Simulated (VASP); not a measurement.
# Ge: convergence, energy and pressure at two fixed cells

Ge, R-3m (no. 166), 2 atoms in the cell. LDA (Wigner); PAW potentials Ge_d (LDA set). VASP 6.6.1.

Wanted: energy difference within 1 meV/atom; pressure within 0.1 GPa; forces within 0.005 eV/Å; gap on the mesh within 0.01 eV.

Second cell: the displaced cell, volume scaled by 1.03.

The series start from ENCUT (eV): 520; k mesh: 6 x 6 x 6; PREC and ADDGRID: Accurate; LASPH: yes; EDIFF (eV): 1e-7; ALGO and mixing: Normal; LREAL: no; GGA_COMPAT: no. Each series keeps the choices made before it, and each single choice may use up half of a tolerance. Times cover all steps of a run.

## ENCUT (eV)

| ENCUT (eV) | Energy difference (meV/atom) | Pressure (GPa) | Forces, largest deviation (eV/Å) | Gap on the mesh (eV) | Time (s) |
|---|---|---|---|---|---|
| 300 | -2.3 | -0.10 | 0.0004 | 0.000 | 9.4 |
| 350 | -1.6 | 1.35 | 0.0004 | 0.000 | 13 |
| 400 | -1.6 | 1.01 | 0.0004 | 0.000 | 16 |
| 450 | -1.6 | 1.07 | 0.0003 | 0.000 | 16 |
| 520 | -1.6 | 1.35 | 0.0001 | 0.000 | 18 |
| 600 | -1.6 | 1.38 | 0.0002 | 0.000 | 21 |
| 700 | -1.6 | 1.36 | 0.0003 | 0.000 | 32 |
| 800 (reference) | -1.6 | 1.39 | 0.0000 | 0.000 | 44 |

Chosen: 520, the loosest value from which every tighter one stays within half of the tolerance.

## k mesh

| k mesh | Energy difference (meV/atom) | Pressure (GPa) | Forces, largest deviation (eV/Å) | Gap on the mesh (eV) | Time (s) |
|---|---|---|---|---|---|
| 4 x 4 x 4 | -5.8 | 2.42 | 0.0883 | 0.000 | 10 |
| 6 x 6 x 6 | -1.6 | 1.35 | 0.0213 | 0.000 | 18 |
| 8 x 8 x 8 | -1.1 | 1.18 | 0.0054 | 0.000 | 42 |
| 10 x 10 x 10 (reference) | -1.0 | 1.15 | 0.0000 | 0.000 | 69 |

Chosen: 10 x 10 x 10; the next looser run is off by more than half of the tolerance, so convergence isn't shown beyond this value.

## PREC and ADDGRID

| PREC and ADDGRID | Energy difference (meV/atom) | Pressure (GPa) | Forces, largest deviation (eV/Å) | Gap on the mesh (eV) | Time (s) |
|---|---|---|---|---|---|
| Low | -0.7 | 1.13 | 0.0146 | 0.000 | 38 |
| Normal | -1.0 | 1.16 | 0.0000 | 0.000 | 37 |
| Accurate | -1.0 | 1.15 | 0.0000 | 0.000 | 69 |
| Accurate, ADDGRID (reference) | -1.0 | 1.15 | 0.0000 | 0.000 | 63 |

Chosen: Normal.

## LASPH

| LASPH | Energy difference (meV/atom) | Pressure (GPa) | Forces, largest deviation (eV/Å) | Gap on the mesh (eV) | Time (s) |
|---|---|---|---|---|---|
| no | -1.0 | 1.16 | 0.0000 | 0.000 | 36 |
| yes (reference) | -1.0 | 1.16 | 0.0000 | 0.000 | 37 |

Chosen: no.

## EDIFF (eV)

| EDIFF (eV) | Energy difference (meV/atom) | Pressure (GPa) | Forces, largest deviation (eV/Å) | Gap on the mesh (eV) | Time (s) |
|---|---|---|---|---|---|
| 0.0001 | -1.0 | 2.13 | 0.0001 | 0.000 | 25 |
| 1e-5 | -1.0 | 1.11 | 0.0000 | 0.000 | 28 |
| 1e-6 | -1.0 | 0.93 | 0.0000 | 0.000 | 30 |
| 1e-7 | -1.0 | 1.16 | 0.0000 | 0.000 | 36 |
| 1e-8 (reference) | -1.0 | 1.16 | 0.0000 | 0.000 | 36 |

Chosen: 1e-7.

## ALGO and mixing

| ALGO and mixing | Energy difference (meV/atom) | Pressure (GPa) | Forces, largest deviation (eV/Å) | Gap on the mesh (eV) | Time (s) |
|---|---|---|---|---|---|
| Normal | -1.0 | 1.16 | 0.0000 | 0.000 | 36 |
| Fast | -1.0 | 1.20 | 0.0000 | 0.000 | 44 |
| All | -1.0 | 1.20 | 0.0000 | 0.000 | 37 |
| Damped, TIME 0.4 | -1.0 | 1.20 | 0.0000 | 0.000 | 40 |

Chosen: Normal; no other choice that stays within half of the tolerance saves 30 % of the time.

## LREAL

| LREAL | Energy difference (meV/atom) | Pressure (GPa) | Forces, largest deviation (eV/Å) | Gap on the mesh (eV) | Time (s) |
|---|---|---|---|---|---|
| no | -1.0 | 1.16 | 0.0000 | 0.000 | 36 |
| Auto | -1.0 | 1.16 | 0.0001 | 0.000 | 49 |

Chosen: no.

## GGA_COMPAT

| GGA_COMPAT | Energy difference (meV/atom) | Pressure (GPa) | Forces, largest deviation (eV/Å) | Gap on the mesh (eV) | Time (s) |
|---|---|---|---|---|---|
| no | -1.0 | 1.16 | 0.0000 | 0.000 | 36 |
| yes | -1.0 | 1.16 | 0.0000 | 0.000 | 33 |

Chosen: no.

## All choices together

| Input | Energy difference (meV/atom) | Pressure (GPa) | Forces, largest deviation (eV/Å) | Gap on the mesh (eV) | Time (s) |
|---|---|---|---|---|---|
| program defaults, coarse mesh (naive) | -6.4 | 2.63 | 0.0943 | 0.000 | 2.6 |
| chosen settings | -1.0 | 1.16 | 0.0001 | 0.000 | 36 |
| reference settings throughout | -1.0 | 1.20 | 0.0000 | 0.000 | 136 |

The chosen settings stay within the tolerance of the reference run, but the reference itself isn't shown to be converged in: k mesh.

Values of the reference run: Forces: 0.3416, 0.3416, 0.3416, -0.3416, -0.3416, -0.3416 eV/Å.

## The input

INCAR:
```
PREC = Normal
ENCUT = 520
EDIFF = 1E-7
ISMEAR = 0
SIGMA = 0.02
LREAL = False
LASPH = False
GGA_COMPAT = False
ALGO = Normal
NELM = 150
ISIF = 2
LWAVE = False
LCHARG = False
GGA = WI
NBANDS = 21
KPAR = 2
```

KPOINTS:
```
Automatic mesh
0
Gamma
  10 10 10
  0 0 0
```

POSCAR.step1:
```
Ge
1.0
    0.0000000000      2.8569208316      2.8569208316
    2.8569208316      0.0000000000      2.8569208316
    2.8569208316      2.8569208316      0.0000000000
Ge
2
Direct
    0.7500000000      0.7500000000      0.7500000000
    0.5051022300      0.5051022300      0.5051022300
```

POSCAR.step2:
```
Ge
1.0
    0.0000000000      2.8289100000      2.8289100000
    2.8289100000      0.0000000000      2.8289100000
    2.8289100000      2.8289100000      0.0000000000
Ge
2
Direct
    0.7500000000      0.7500000000      0.7500000000
    0.5051022300      0.5051022300      0.5051022300
```

Commands (each step's output is kept before the next begins):
```
cat potpaw_LDA.64/Ge_d/POTCAR > POTCAR
cp POSCAR.step1 POSCAR
mpirun -np 2 vasp_std > vasp.out
rm WAVECAR CHG
cp POSCAR.step2 POSCAR
mpirun -np 2 vasp_std > vasp.out
```

Limits: One atom is displaced by 0.05 Å on purpose; pressure, forces and gap belong to that cell (POSCAR.step2), and the energy difference is that of POSCAR.step1 less this one.

The chosen input took VASP 6.6.1 36 s on 2 cores (AMD EPYC 9R45 (Zen 5)), a shared host.

## An input that fails: cutoff far too low

It runs to its end, but against the unchanged starting input it is off by 154.8 meV/atom in the energy difference, 1183.74 GPa in the pressure, 1.4132 eV/Å in the forces, 0.000 eV in the gap on the mesh.

Changes against the starting input:
```
(all steps)
- ENCUT = 520
+ ENCUT = 150
```
